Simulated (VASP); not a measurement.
**FeGe with PBE + D3 + U: from relaxation to properties**

What structure and properties does PBE + D3 + U give FeGe, and how near are they to the measured ones? The steps: full relaxation (PBE + D3 + U), second relaxation and density, ELF and potential (PBE + D3 + U). The start is a cell from a database of measured crystal structures.

Calculated with VASP 6.6.1; PBE with D3, DFT+U (Fe d 6.2 eV), spin-polarised from a ferromagnetic start; plane waves and PAW (Ge_d, Fe).

The experiments to compare with:

“Chiral magnetic excitations in FeGe films” (2016, arxiv:1608.03582) quotes from earlier work for FeGe, cubic B20 (bulk, quoted from earlier work, 290 K): lattice constant a (bulk cubic lattice constant) 4.701 Å [Literature value cited for bulk FeGe].

The database entry behind the starting cell differs from later determinations by our own check (about 0.2 % short), so it need not match the best structure at ambient conditions.

## (1) Starting point

Before any relaxation, the start is as follows. Symmetry: P2_13, No. 198, cubic system. Conventional cell: a = 4.689 Å, b = 4.689 Å, c = 4.689 Å, α = 90.00°, β = 90.00°, γ = 90.00°. Nearest to Ge lie 7 Fe at 2.38 to 2.64 Å. Nearest to Fe lie 7 Ge at 2.38 to 2.64 Å. Farther neighbours are not listed.

As a file:

```
Ge Fe
1.0
     4.68900    0.00000    0.00000
     0.00000    4.68900    0.00000
     0.00000    0.00000    4.68900
Ge Fe
4 4
Direct
  0.15800 0.34200 0.65800
  0.34200 0.65800 0.15800
  0.65800 0.15800 0.34200
  0.84200 0.84200 0.84200
  0.86500 0.63500 0.36500
  0.63500 0.36500 0.86500
  0.36500 0.86500 0.63500
  0.13500 0.13500 0.13500
```

## (2) Full relaxation (PBE + D3 + U)

Properties are meant for the cell that this level of theory prefers, so cell and atoms are relaxed first (ISIF = 3) until forces and stress are small; EDIFFG sets the threshold. PBE, the usual starting point, adds the gradient of the density. A dispersion term adds the long-range attraction that semilocal functionals lack. D3 makes the C6 coefficients depend on coordination; zero damping switches the term off at short range. A Hubbard U penalises fractional filling of the localised shell, which semilocal functionals favour.

INCAR

```
SYSTEM = FeGe
PREC = Accurate
ENCUT = 410
EDIFF = 1E-06
NELM = 100
ISMEAR = -1
SIGMA = 0.05
LREAL = .FALSE.
ALGO = Normal
GGA = PE
IVDW = 11
NBANDS = 58
ISPIN = 2
MAGMOM = 0 0 0 0 3 3 3 3
LDAU = .TRUE.
LDAUTYPE = 2
LDAUL = -1 2
LDAUU = 0 6.2
LDAUJ = 0 0
LDAUPRINT = 1
LASPH = .TRUE.
LMAXMIX = 4
LORBIT = 11
LWAVE = .FALSE.
LCHARG = .FALSE.
KPAR = 4
IBRION = 2
NSW = 60
ISIF = 3
EDIFFG = -0.01
```

POSCAR

```
FeGe
1.0
    4.6890000000      0.0000000000      0.0000000000
    0.0000000000      4.6890000000      0.0000000000
    0.0000000000      0.0000000000      4.6890000000
Ge Fe
4 4
Direct
    0.1580000000      0.3420000000      0.6580000000
    0.3420000000      0.6580000000      0.1580000000
    0.6580000000      0.1580000000      0.3420000000
    0.8420000000      0.8420000000      0.8420000000
    0.8650000000      0.6350000000      0.3650000000
    0.6350000000      0.3650000000      0.8650000000
    0.3650000000      0.8650000000      0.6350000000
    0.1350000000      0.1350000000      0.1350000000
```

KPOINTS

```
Automatic mesh
0
Gamma
5 5 5
0 0 0
```

PAW data sets: Ge_d and Fe (PBE family, release 64).

On the command line:

```sh
$ mpirun -np 4 vasp_std
```

Log:

```text
[banner, memory and clock lines left out]
running    4 mpi-ranks, on    1 nodes
 distrk:  each k-point on    1 cores,    4 groups
 distr:  one band on    1 cores,    1 groups

 POSCAR found type information on POSCAR GeFe
 POSCAR found :  2 types and       8 ions
 LDA part: xc-table for (Slater+PW92), standard interpolation
 POSCAR, INCAR and KPOINTS ok, starting setup
 FFT: planning ... GRIDC
 FFT: planning ... GRID_SOFT
 FFT: planning ... GRID
 WAVECAR not read
 entering main loop
       N       E                     dE             d eps       ncg     rms          rms(c)
DAV:   1     0.915746574110E+03    0.91575E+03   -0.31400E+04  3072   0.354E+03
DAV:   2     0.158780702643E+03   -0.75697E+03   -0.71370E+03  2552   0.841E+02
DAV:   3    -0.203662122286E+02   -0.17915E+03   -0.16880E+03  2552   0.244E+02
DAV:   4    -0.342620526504E+02   -0.13896E+02   -0.13614E+02  3020   0.798E+01
DAV:   5    -0.345942904184E+02   -0.33224E+00   -0.33131E+00  2908   0.140E+01    0.298E+01
DAV:   6    -0.332036398470E+02    0.13907E+01   -0.53870E+01  2848   0.733E+01    0.255E+01
DAV:   7    -0.312055271258E+02    0.19981E+01   -0.14286E+01  2728   0.428E+01    0.123E+01
DAV:   8    -0.315686484153E+02   -0.36312E+00   -0.15239E+00  3134   0.664E+00    0.535E+00
DAV:   9    -0.318336518877E+02   -0.26500E+00   -0.62160E-01  3628   0.492E+00    0.205E+00
DAV:  10    -0.320118076657E+02   -0.17816E+00   -0.21288E-01  3114   0.317E+00    0.169E+00
DAV:  11    -0.321888694067E+02   -0.17706E+00   -0.27801E-01  3338   0.376E+00    0.113E+00
DAV:  12    -0.322936839562E+02   -0.10481E+00   -0.25183E-01  3546   0.316E+00    0.556E-01
DAV:  13    -0.323253990596E+02   -0.31715E-01   -0.87690E-02  3050   0.155E+00    0.325E-01
DAV:  14    -0.323285959974E+02   -0.31969E-02   -0.18824E-02  2634   0.101E+00    0.241E-01
DAV:  15    -0.323316815463E+02   -0.30855E-02   -0.32183E-03  3402   0.380E-01    0.205E-01
DAV:  16    -0.323336289207E+02   -0.19474E-02   -0.94227E-03  3316   0.691E-01    0.109E-01
DAV:  17    -0.323341983110E+02   -0.56939E-03   -0.18023E-03  3002   0.333E-01    0.537E-02
DAV:  18    -0.323344050656E+02   -0.20675E-03   -0.53030E-04  2974   0.192E-01    0.406E-02
DAV:  19    -0.323344982800E+02   -0.93214E-04   -0.22016E-04  2950   0.989E-02    0.238E-02
DAV:  20    -0.323345474824E+02   -0.49202E-04   -0.18790E-04  2916   0.722E-02    0.157E-02
DAV:  21    -0.323345628945E+02   -0.15412E-04   -0.78449E-05  2508   0.477E-02    0.837E-03
DAV:  22    -0.323345656093E+02   -0.27149E-05   -0.15676E-05  2272   0.211E-02    0.495E-03
DAV:  23    -0.323345661897E+02   -0.58033E-06   -0.67623E-06  2032   0.156E-02
   1 F= -.34886858E+02 E0= -.34873615E+02  d E =-.348869E+02  mag=    10.0211
 curvature:   0.00 expect dE= 0.000E+00 dE for cont linesearch  0.000E+00
 trial: gam= 0.00000 g(F)=  0.720E-01 g(S)=  0.161E+01 ort = 0.000E+00 (trialstep = 0.100E+01)
 search vector abs. value=  0.168E+01
 bond charge predicted
       N       E                     dE             d eps       ncg     rms          rms(c)
DAV:   1    -0.560356563292E+02   -0.23701E+02   -0.46210E+02  2678   0.292E+02    0.353E+01
DAV:   2    -0.401420269219E+02    0.15894E+02   -0.85450E+01  2890   0.108E+02    0.260E+01
DAV:   3    -0.354598594247E+02    0.46822E+01   -0.17957E+01  2862   0.502E+01    0.135E+01
DAV:   4    -0.339991507340E+02    0.14607E+01   -0.56670E+00  3288   0.151E+01    0.497E+00
DAV:   5    -0.336688229743E+02    0.33033E+00   -0.13155E+00  3290   0.662E+00    0.242E+00
DAV:   6    -0.336945321933E+02   -0.25709E-01   -0.19950E-01  2780   0.414E+00    0.197E+00
DAV:   7    -0.337544257818E+02   -0.59894E-01   -0.13848E-01  3548   0.204E+00    0.156E+00
DAV:   8    -0.338488603748E+02   -0.94435E-01   -0.33501E-01  3380   0.283E+00    0.838E-01
DAV:   9    -0.338824536930E+02   -0.33593E-01   -0.10209E-01  3036   0.141E+00    0.466E-01
DAV:  10    -0.338964816610E+02   -0.14028E-01   -0.30152E-02  3158   0.694E-01    0.282E-01
DAV:  11    -0.339041092953E+02   -0.76276E-02   -0.19650E-02  3278   0.507E-01    0.162E-01
DAV:  12    -0.339075005974E+02   -0.33913E-02   -0.14163E-02  3198   0.390E-01    0.950E-02
DAV:  13    -0.339080427178E+02   -0.54212E-03   -0.20717E-03  2622   0.354E-01    0.603E-02
DAV:  14    -0.339082377517E+02   -0.19503E-03   -0.39429E-04  3184   0.146E-01    0.335E-02
DAV:  15    -0.339083441230E+02   -0.10637E-03   -0.46516E-04  2968   0.781E-02    0.172E-02
DAV:  16    -0.339083656266E+02   -0.21504E-04   -0.81665E-05  2458   0.435E-02    0.856E-03
DAV:  17    -0.339083681744E+02   -0.25478E-05   -0.53654E-06  2158   0.147E-02    0.465E-03
DAV:  18    -0.339083687214E+02   -0.54697E-06   -0.16478E-06  1890   0.693E-03
   2 F= -.35974773E+02 E0= -.35955032E+02  d E =-.108792E+01  mag=    12.5473
[... from here on, the cycles between the ionic steps are left out ...]
   3 F= -.36798575E+02 E0= -.36775938E+02  d E =-.191172E+01  mag=    13.0869
   4 F= -.36090489E+02 E0= -.36067482E+02  d E =-.120363E+01  mag=    12.8795
   5 F= -.36091247E+02 E0= -.36068100E+02  d E =-.120439E+01  mag=    12.9238
   6 F= -.36484608E+02 E0= -.36461565E+02  d E =-.159775E+01  mag=    13.0118
   7 F= -.36788209E+02 E0= -.36765872E+02  d E =-.303601E+00  mag=    13.1194
   8 F= -.36798756E+02 E0= -.36776052E+02  d E =-.314148E+00  mag=    13.0697
   9 F= -.36798192E+02 E0= -.36775566E+02  d E =-.313584E+00  mag=    13.0813
  10 F= -.36798863E+02 E0= -.36776186E+02  d E =-.314255E+00  mag=    13.0743
  11 F= -.36798880E+02 E0= -.36776194E+02  d E =-.314271E+00  mag=    13.0730
  12 F= -.36799023E+02 E0= -.36776337E+02  d E =-.143642E-03  mag=    13.0732
  13 F= -.36799453E+02 E0= -.36776767E+02  d E =-.572971E-03  mag=    13.0739
  14 F= -.36800307E+02 E0= -.36777621E+02  d E =-.142702E-02  mag=    13.0752
  15 F= -.36801999E+02 E0= -.36779313E+02  d E =-.311915E-02  mag=    13.0778
  16 F= -.36805319E+02 E0= -.36782636E+02  d E =-.643942E-02  mag=    13.0822
  17 F= -.36811696E+02 E0= -.36789021E+02  d E =-.128162E-01  mag=    13.0917
  18 F= -.36823408E+02 E0= -.36800766E+02  d E =-.245288E-01  mag=    13.1101
  19 F= -.36842663E+02 E0= -.36820144E+02  d E =-.437838E-01  mag=    13.1449
  20 F= -.36864822E+02 E0= -.36842718E+02  d E =-.659427E-01  mag=    13.2028
  21 F= -.36857382E+02 E0= -.36835197E+02  d E =0.743994E-02  mag=    13.1808
  22 F= -.36866108E+02 E0= -.36844000E+02  d E =-.128587E-02  mag=    13.1997
  23 F= -.36866826E+02 E0= -.36844705E+02  d E =-.200401E-02  mag=    13.1974
  24 F= -.36867218E+02 E0= -.36845066E+02  d E =-.239595E-02  mag=    13.1898
  25 F= -.36867520E+02 E0= -.36845385E+02  d E =-.269825E-02  mag=    13.1936
  26 F= -.36867557E+02 E0= -.36845418E+02  d E =-.273439E-02  mag=    13.1928
  27 F= -.36868163E+02 E0= -.36846045E+02  d E =-.606211E-03  mag=    13.1940
  28 F= -.36869413E+02 E0= -.36847370E+02  d E =-.185676E-02  mag=    13.1976
  29 F= -.36869281E+02 E0= -.36847446E+02  d E =-.172432E-02  mag=    13.2039
  30 F= -.36869793E+02 E0= -.36847854E+02  d E =-.223624E-02  mag=    13.2009
  31 F= -.36869877E+02 E0= -.36847936E+02  d E =-.840178E-04  mag=    13.2012
  32 F= -.36870113E+02 E0= -.36848184E+02  d E =-.320464E-03  mag=    13.2023
  33 F= -.36870523E+02 E0= -.36848621E+02  d E =-.730215E-03  mag=    13.2041
  34 F= -.36871107E+02 E0= -.36849263E+02  d E =-.131416E-02  mag=    13.2078
  35 F= -.36871417E+02 E0= -.36849693E+02  d E =-.162383E-02  mag=    13.2152
  36 F= -.36871436E+02 E0= -.36849690E+02  d E =-.164346E-02  mag=    13.2135
 curvature:  -1.24 expect dE=-0.710E-03 dE for cont linesearch -0.331E-05
 ZBRENT: interpolating
 opt :   0.0389  next Energy=   -36.871439 (dE=-0.165E-02)
 bond charge predicted
       N       E                     dE             d eps       ncg     rms          rms(c)
DAV:   1    -0.343264939501E+02   -0.31231E-04   -0.20637E-03  2938   0.166E-01    0.394E-02
DAV:   2    -0.343265121151E+02   -0.18165E-04   -0.27624E-05  2512   0.322E-02    0.191E-02
DAV:   3    -0.343265157738E+02   -0.36586E-05   -0.22088E-06  1910   0.891E-03    0.483E-03
DAV:   4    -0.343265156627E+02    0.11101E-06   -0.65536E-07  1322   0.539E-03
  37 F= -.36871438E+02 E0= -.36849698E+02  d E =-.164504E-02  mag=    13.2140
 curvature:  -0.95 expect dE=-0.458E-04 dE for cont linesearch -0.211E-06
 trial: gam=-0.02175 g(F)=  0.313E-05 g(S)=  0.451E-04 ort =-0.109E-02 (trialstep = 0.853E-02)
 search vector abs. value=  0.262E-02
 reached required accuracy - stopping structural energy minimisation
```

It took 9.9 min on 4 MPI ranks of Intel Xeon 6975P-C (Granite Rapids), shared host; peak memory 1.1 GiB; 39 min of CPU time.

The logs omit lines about the potential files and the build; timing stands in the text.

(Part 1 of 5 ends here.)

[Lines on the potential files, build, host, timing and source positions are cut from VASP's logs without a mark.]

[Logs are printed without paths, hosts, clocks, repeated set-up lines and the standing remarks that a program may print on its own settings, such as how far it seeks lower states.]

[Hosts, paths, dates, database ids (printed as entryN), source tags and the programs' standing remarks are cut or masked in the printed files.]

[A measured line is paired with the nearest computed mode of its activity, which favours agreement.]

[In band tables of VASP the shares of atoms and orbitals are scaled to a sum of 1 inside the atoms' spheres.]
